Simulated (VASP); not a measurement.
# FeCO3 (R-3c) in VASP: single point with PBEsol

Aim: the single point of FeCO3 with PBEsol.

Everything below comes from runs of VASP 6.6.1. Logs are shortened: lines on timing, memory, paths and dates and some standing lists are left out, and cuts for length are marked.

**1. The cell of the first run**

It takes space group R-3c (No. 167, trigonal). The conventional cell has a = 4.657 Å, b = 4.657 Å, c = 15.270 Å, α = 90.00°, β = 90.00°, γ = 120.00°. Within 2.8 Å of Fe (site symmetry -3) lie 6 O at 2.13 Å. O (site symmetry 2) has 1 C at 1.28 Å within 1.7 Å. Within 1.7 Å of C (site symmetry 32) lie 3 O at 1.28 Å.

**2. Single point, PBEsol, collinear spin, ferromagnetic start**

INCAR reads:

```
ALGO     = Normal         # electronic algorithm
EDIFF    = 1E-7           # SCF threshold, eV
ENCUT    = 520            # plane-wave cutoff, eV
GGA      = PS             # functional
ISIF     = 2              # what is computed and relaxed
ISMEAR   = -1             # smearing method
ISPIN    = 2              # spin polarisation
LASPH    = T              # aspherical terms in the spheres
LCHARG   = F              # write CHGCAR
LMAXMIX  = 4              # l up to which the mixer works
LORBIT   = 11             # projections on sites
LREAL    = F              # projectors in reciprocal space
LWAVE    = F              # write WAVECAR
MAGMOM   = 3 3 0 0 0 0 0 0 0 0 # initial moments
NBANDS   = 45             # bands
NELM     = 150            # most SCF steps
PREC     = Accurate       # precision mode
SIGMA    = 0.05           # smearing width, eV
```

KPOINTS reads:

```
k-points
0
Gamma
  7 7 7
```

POSCAR reads:

```
FeCO3
1.0
    2.3286156333      1.3444268627      5.0899407982
   -2.3286156333      1.3444268627      5.0899407982
    0.0000000000     -2.6888537254      5.0899407982
Fe O C
2 6 2
Direct
    0.5000000000      0.5000000000      0.5000000000
    0.0000000000      0.0000000000      0.0000000000
    0.0243000000      0.7500000000      0.4757000000
    0.7500000000      0.4757000000      0.0243000000
    0.4757000000      0.0243000000      0.7500000000
    0.9757000000      0.2500000000      0.5243000000
    0.2500000000      0.5243000000      0.9757000000
    0.5243000000      0.9757000000      0.2500000000
    0.7500000000      0.7500000000      0.7500000000
    0.2500000000      0.2500000000      0.2500000000
```

Potentials or basis: VASP PAW PBE potentials, release 64 (Fe, O, C).

Launch:

```
cat potpaw_PBE.64/Fe/POTCAR potpaw_PBE.64/O/POTCAR potpaw_PBE.64/C/POTCAR > POTCAR
mpirun -np 1 vasp_std > vasp.out
```

OUTCAR:

```text
EDIFF = 1E-7
   ENCUT = 520
   GGA = PS
   ISIF = 2
   ISMEAR = -1
   ISPIN = 2
   LASPH = T
   LORBIT = 11
   LREAL = F
   NELM = 150
   PREC = Accurate

 ion  position               nearest neighbor table
   1  0.500  0.500  0.500-   4 2.13   7 2.13   5 2.13   8 2.13   3 2.13   6 2.13
   2  0.000  0.000  0.000-   3 2.13   6 2.13   5 2.13   8 2.13   7 2.13   4 2.13
   3  0.024  0.750  0.476-   9 1.28   2 2.13   1 2.13
   4  0.750  0.476  0.024-   9 1.28   1 2.13   2 2.13
   5  0.476  0.024  0.750-   9 1.28   2 2.13   1 2.13
   6  0.976  0.250  0.524-  10 1.28   2 2.13   1 2.13
   7  0.250  0.524  0.976-  10 1.28   1 2.13   2 2.13
   8  0.524  0.976  0.250-  10 1.28   2 2.13   1 2.13
   9  0.750  0.750  0.750-   3 1.28   4 1.28   5 1.28
  10  0.250  0.250  0.250-   6 1.28   7 1.28   8 1.28

  LATTYP: Found a trigonal (rhomboedric) cell.
 ALAT       =     5.7565121112
 COS(alpha) =     0.6727295695

  Lattice vectors:

 A1 = (   2.3286156333,   1.3444268627,   5.0899407982)
 A2 = (  -2.3286156333,   1.3444268627,   5.0899407982)
 A3 = (   0.0000000000,  -2.6888537254,   5.0899407982)

Analysis of symmetry for initial positions (statically):
=====================================================================
 Subroutine PRICEL returns:
 Original cell was already a primitive cell.

 Routine SETGRP: Setting up the symmetry group for a
 trigonal (rhombohedral) supercell.

 Subroutine GETGRP returns: Found 12 space group operations
 (whereof  6 operations were pure point group operations)
 out of a pool of 12 trial point group operations.

The static configuration has the point symmetry S_6 .
 The point group associated with its full space group is D_3d.

Analysis of symmetry for dynamics (positions and initial velocities):
=====================================================================
 Subroutine PRICEL returns:
 Original cell was already a primitive cell.

 Routine SETGRP: Setting up the symmetry group for a
 trigonal (rhombohedral) supercell.

 Subroutine GETGRP returns: Found 12 space group operations
 (whereof  6 operations were pure point group operations)
 out of a pool of 12 trial point group operations.

The dynamic configuration has the point symmetry S_6 .
 The point group associated with its full space group is D_3d.

Analysis of structural, dynamic, and magnetic symmetry:
=====================================================================
 Subroutine PRICEL returns:
 Original cell was already a primitive cell.

 Routine SETGRP: Setting up the symmetry group for a
 trigonal (rhombohedral) supercell.

 Subroutine GETGRP returns: Found 12 space group operations
 (whereof  6 operations were pure point group operations)
 out of a pool of 12 trial point group operations.

The overall configuration has the point symmetry S_6 .
 The point group associated with its full space group is D_3d.

 Subroutine INISYM returns: Found 12 space group operations
 (whereof  6 operations are pure point group operations),
 and found     1 'primitive' translations

----------------------------------------------------------------------------------------

                                     Primitive cell

  volume of cell :      95.6090

  direct lattice vectors                    reciprocal lattice vectors
     2.328615633  1.344426863  5.089940798     0.214719850  0.123968563  0.065488646
    -2.328615633  1.344426863  5.089940798    -0.214719850  0.123968563  0.065488646
     0.000000000 -2.688853725  5.089940798     0.000000000 -0.247937127  0.065488646

  length of vectors
     5.756512111  5.756512111  5.756512111     0.256440211  0.256440211  0.256440211

  position of ions in fractional coordinates (direct lattice)
     0.500000000  0.500000000  0.500000000
     0.000000000  0.000000000  0.000000000
     0.024300000  0.750000000  0.475700000
     0.750000000  0.475700000  0.024300000
     0.475700000  0.024300000  0.750000000
     0.975700000  0.250000000  0.524300000
     0.250000000  0.524300000  0.975700000
     0.524300000  0.975700000  0.250000000
     0.750000000  0.750000000  0.750000000
     0.250000000  0.250000000  0.250000000
[... 75 lines left out ...]
 SYSTEM =  unknown system
   PREC   = accura    normal or accurate (medium, high low for compatibility)
   ISTART =      0    job   : 0-new  1-cont  2-samecut
   ICHARG =      2    charge: 1-file 2-atom 10-const
   ISPIN  =      2    spin polarized calculation?
   LNONCOLLINEAR =      F non collinear calculations
   LSORBIT =      F    spin-orbit coupling
   LASPH  =      T    aspherical Exc in radial PAW
   ENCUT  =  520.0 eV  38.22 Ry    6.18 a.u.  10.70 10.70 10.70*2*pi/ulx,y,z
   NELM   =    150;   NELMIN=  2; NELMDL= -5     # of ELM steps
   EDIFF  = 0.1E-06   stopping-criterion for ELM
   LREAL  =      F    real-space projection
   EDIFFG = 0.1E-05   stopping-criterion for IOM
   NSW    =      0    number of steps for IOM
   IBRION =     -1    ionic relax: 0-MD 1-quasi-New 2-CG
   NFREE  =      0    steps in history (QN), initial steepest desc. (CG)
   ISIF   =      2    stress and relaxation
   ISYM   =      2    0-nonsym 1-usesym 2-fastsym
   POTIM  = 0.5000    time-step for ionic-motion
   TEBEG  =    0.0;   TEEND  =   0.0 temperature during run
   PSTRESS=    0.0 pullay stress
   NELECT =      60.0000    total number of electrons
   NUPDOWN=      -1.0000    fix difference up-down
   EMIN   =  10.00;   EMAX   =-10.00  energy-range for DOS
   EFERMI =   0.00;   METHOD = LEGACY
   ISMEAR =    -1;   SIGMA  =   0.05  broadening in eV -4-tet -1-fermi 0-gaus
   EFERMI_NEDOS =   21; number of points for ismear=-14 and -15
   IALGO  =     38    algorithm
   IMIX   =      4    mixing-type and parameters
     AMIX     =   0.40;   BMIX     =  1.00
     AMIX_MAG =   1.60;   BMIX_MAG =  1.00
  volume/ion in A,a.u.               =       9.56        64.52
  Fermi-wavevector in a.u.,A,eV,Ry     =   1.401605  2.648649 26.728593  1.964496
  Thomas-Fermi vector in A             =   2.524450
   LORBIT       =     11    0 simple, 1 ext, 2 COOP (PROOUT), +10 PAW based schemes
   GGA     = PS    functional components
   LHFCALC =     F    Hartree Fock is set to
   AEXX    =    0.0000 exact exchange contribution
   IVDW    =     0    specifies the selected vdW correction
   LEPSILON=     F    determine dielectric tensor
   LRPA    =     F    only Hartree local field effects (RPA)
 spin polarized calculation
  energy-cutoff  :      520.00
  volume of cell :       95.61
 maximum number of plane-waves:      2592
 NGX is ok and might be reduce to    48
   NGX = 21   NGY = 21   NGZ = 21

 number of electron      59.9999997 magnetization       8.0000295

 Free energy of the ion-electron system (eV)
  ---------------------------------------------------
  ext. energy  EPLUGINS =         0.00000000
  ---------------------------------------------------
  free energy    TOTEN  =       -80.21005772 eV

  energy without entropy =      -80.12638730  energy(sigma->0) =      -80.16822251

 E-fermi :   4.8627     XC(G=0): -11.2418

 val. band max:        4.8623621945   @ k =  -0.4286   0.2857   0.2857
 cond. band min:       4.8641950605   @ k =   0.4286   0.2857  -0.0000
 fundamental gap:      0.0018328660
 Fermi energy:         4.8627422226

 spin component 1

 k-point     1 :       0.0000    0.0000    0.0000
  band No.  band energies     occupation
      1     -20.4075      1.00000
      2     -19.9222      1.00000
      3     -16.9097      1.00000
      4     -16.9097      1.00000
      5     -16.7121      1.00000
      6     -16.7121      1.00000
[... 1069 lines left out ...]
     41      13.5792      0.00000
     42      13.9391      0.00000

 [... further k-points ...]

 spin component 2

 k-point     1 :       0.0000    0.0000    0.0000
  band No.  band energies     occupation
      1     -20.2750      1.00000
      2     -19.7934      1.00000
      3     -16.7539      1.00000
      4     -16.7539      1.00000
      5     -16.5610      1.00000
      6     -16.5610      1.00000
[... 1069 lines left out ...]
     41      14.0124      0.00000
     42      14.3334      0.00000

 [... further k-points ...]

 [bands above 42 left out]

------------------------ aborting loop because EDIFF is reached ----------------------------------------

  FORCE on cell =-STRESS in cart. coord.  units (eV):
  Direction    XX          YY          ZZ          XY          YZ          ZX
  --------------------------------------------------------------------------------------
  -------------------------------------------------------------------------------------
  Total        3.9740037      3.9740037     -2.1699351     -0.0000000      0.0000000      0.0000000
  in kB       66.5947330     66.5947330    -36.3628875     -0.0000000      0.0000000      0.0000000
  external PRESSURE =      32.2755262 kB  Pullay stress =       0.0000000 kB

 VOLUME and BASIS-vectors are now :
 -----------------------------------------------------------------------------
  energy-cutoff  :      520.00
  volume of cell :       95.61
      direct lattice vectors                 reciprocal lattice vectors
     2.328615633  1.344426863  5.089940798     0.214719850  0.123968563  0.065488646
    -2.328615633  1.344426863  5.089940798    -0.214719850  0.123968563  0.065488646
     0.000000000 -2.688853725  5.089940798     0.000000000 -0.247937127  0.065488646

 POSITION                                       TOTAL-FORCE (eV/Angst)
 -----------------------------------------------------------------------------------
      0.00000      0.00000      7.63491         0.000000     -0.000000     -0.000000
      0.00000      0.00000      0.00000         0.000000     -0.000000     -0.000000
     -1.68988     -0.23810      6.36243         0.651133      1.127796     -0.000000
      0.63874      1.58252      6.36243         0.651133     -1.127796     -0.000000
      1.05114     -1.34443      6.36243        -1.302267     -0.000000     -0.000000
      1.68988      0.23810      8.90740        -0.651133     -1.127796     -0.000000
     -0.63874     -1.58252      8.90740        -0.651133      1.127796     -0.000000
     -1.05114      1.34443      8.90740         1.302267      0.000000      0.000000
      0.00000      0.00000     11.45237         0.000000      0.000000     -0.000000
      0.00000      0.00000      3.81746        -0.000000      0.000000     -0.000000
 -----------------------------------------------------------------------------------
    total drift:                               -0.000000      0.000000     -0.000000

  FREE ENERGIE OF THE ION-ELECTRON SYSTEM (eV)
  ---------------------------------------------------
  free  energy   TOTEN  =       -80.2100577223 eV

  energy  without entropy=      -80.1263872983  energy(sigma->0) =      -80.16822251

 total charge

# of ion       s       p       d       tot
------------------------------------------
    1        0.265   0.337   6.063   6.665
    2        0.265   0.337   6.063   6.665
    3        1.560   3.599   0.000   5.159
    4        1.560   3.599   0.000   5.159
    5        1.560   3.599   0.000   5.159
    6        1.560   3.599   0.000   5.159
    7        1.560   3.599   0.000   5.159
    8        1.560   3.599   0.000   5.159
    9        0.860   1.745   0.000   2.605
   10        0.860   1.745   0.000   2.605
--------------------------------------------------
tot         11.610  25.756  12.125  49.492

 magnetization (x)

# of ion       s       p       d       tot
------------------------------------------
    1        0.017   0.016   3.561   3.594
    2        0.017   0.016   3.561   3.594
    3        0.010   0.076   0.000   0.086
    4        0.010   0.076   0.000   0.086
    5        0.010   0.076   0.000   0.086
    6        0.010   0.076   0.000   0.086
    7        0.010   0.076   0.000   0.086
    8        0.010   0.076   0.000   0.086
    9        0.002   0.017   0.000   0.019
   10        0.002   0.017   0.000   0.019
--------------------------------------------------
tot          0.100   0.523   7.122   7.744
```

It took 27 min on 1 thread of Intel Xeon 8259CL, shared host; peak memory 0.55 GiB.

What came out:

```
Free energy                                           : -80.2101 eV
Pressure                                              : 3.2 GPa
Largest force                                         : 1.302 eV/Å
Band gap on the k mesh                                : zero (filled and empty bands overlap)
Net moment                                            : 8.00 μB per cell
Site moments                                          : Fe +3.59; O +0.09; C +0.02 μB
Valence electrons inside the program's atomic spheres : Fe 6.67; O 5.16; C 2.60
```

Forces in eV/Å, atoms in the order of the input:
```
Fe   0.000  0.000  0.000
Fe   0.000  0.000  0.000
O    0.651  1.128  0.000
O    0.651 -1.128  0.000
O   -1.302  0.000  0.000
O   -0.651 -1.128  0.000
O   -0.651  1.128  0.000
O    1.302  0.000  0.000
C    0.000  0.000  0.000
C    0.000  0.000  0.000
```

Caveat: the stress differs along the axes, from -4 to 7 GPa; the PAW data sets were made with another functional, which shifts forces and pressure a little; semilocal functionals often make such compounds metallic where correlation or magnetic order opens a gap, which also shifts bond lengths; the run started ferromagnetic, and an antiferromagnetic order may lie lower in energy.
